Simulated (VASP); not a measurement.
**La7P8 (a cell with a defect): single point with PBE**

The system is La7P8 (a cell with a defect).

```xyz
15
Lattice="0.0000 5.9839 5.9839 5.9839 0.0000 5.9839 5.9839 5.9839 0.0000" Properties=species:S:1:pos:R:3 pbc="T T T"
La   -0.0975   -0.1158   -0.1118
La    2.9848    0.6548    2.3245
La    6.0671    3.0911    3.0951
La   -0.0975    3.0911    3.0951
La    2.9848    6.1093    2.8538
La    2.9848    2.8836    6.0793
La    6.0671    5.8681    5.8721
P     2.9848    3.2886    3.2676
P     6.0448    6.0898    2.8732
P     6.0060    2.8290    6.1340
P     8.9687    5.9707    5.8474
P     2.9848    5.6953    5.6746
P     5.9475    8.8130    6.1340
P     5.9088    6.0898    8.8571
P     8.9687    9.0996    8.9759
```

```
Program             : VASP 6.6.1
Task                : single point
Functional          : PBE
Potentials or basis : VASP PAW PBE potentials, release 64 (La, P)
Cutoff              : 520 eV
k mesh              : 2 × 2 × 2
Occupations         : fermi-dirac, width 0.05 eV
Spin                : no spin polarisation
```

```yaml
Pressure: 1.7 GPa
Largest_force: 1.619 eV/Å
Band_gap_on_the_k_mesh: none (metal or under the smearing width)
```

Forces on the atoms (eV/Å):
```
La   0.053  0.107 -0.028
La   0.000 -1.146  1.144
La  -0.052  0.028 -0.108
La   0.052  0.028 -0.108
La   0.000 -0.015  0.015
La   0.000  0.187 -0.187
La  -0.053  0.107 -0.028
P    0.000 -0.098 -0.283
P   -0.093 -0.034  0.034
P   -0.152  0.122 -0.121
P    0.000  0.176 -0.168
P    0.000  0.284  0.099
P    0.152  0.122 -0.121
P    0.093 -0.034  0.034
P    0.000  0.168 -0.173
```

Stress tensor (GPa, compression positive):
```
0.89 0.00 0.00
0.00 2.04 0.52
0.00 0.52 2.04
```

Levels at points of the mesh, in eV from the Fermi level:
```
           k point  band 55  band 56  band 57  band 58  band 59  band 60  band 61  band 62
(0.00, 0.00, 0.00)    -0.16    -0.14    -0.04     0.00     0.15     0.22     0.37     0.70
(0.50, 0.00, 0.00)    -0.85    -0.71    -0.53    -0.48     0.01     0.30     1.31     1.51
(0.00, 0.50, 0.00)    -0.84    -0.76    -0.69    -0.38     0.06     0.06     1.49     1.60
(0.50, 0.50, 0.00)    -0.51    -0.35    -0.22    -0.11    -0.08     0.16     0.78     1.25
(0.00, 0.50, 0.50)    -0.58    -0.52    -0.37    -0.15    -0.07    -0.06     0.93     1.98
(0.50, 0.00, 0.50)    -0.51    -0.35    -0.22    -0.11    -0.08     0.16     0.78     1.25
```

It took 5.5 min on 1 thread of Intel(R) Xeon(R) 6975P-C (Granite Rapids) (shared host), peak memory 0.61 GiB.

Caveat: the k mesh is coarse (spacing up to 0.45 Å⁻¹), so the values aren't converged. Spin-orbit coupling is left out, which matters for the levels of La.
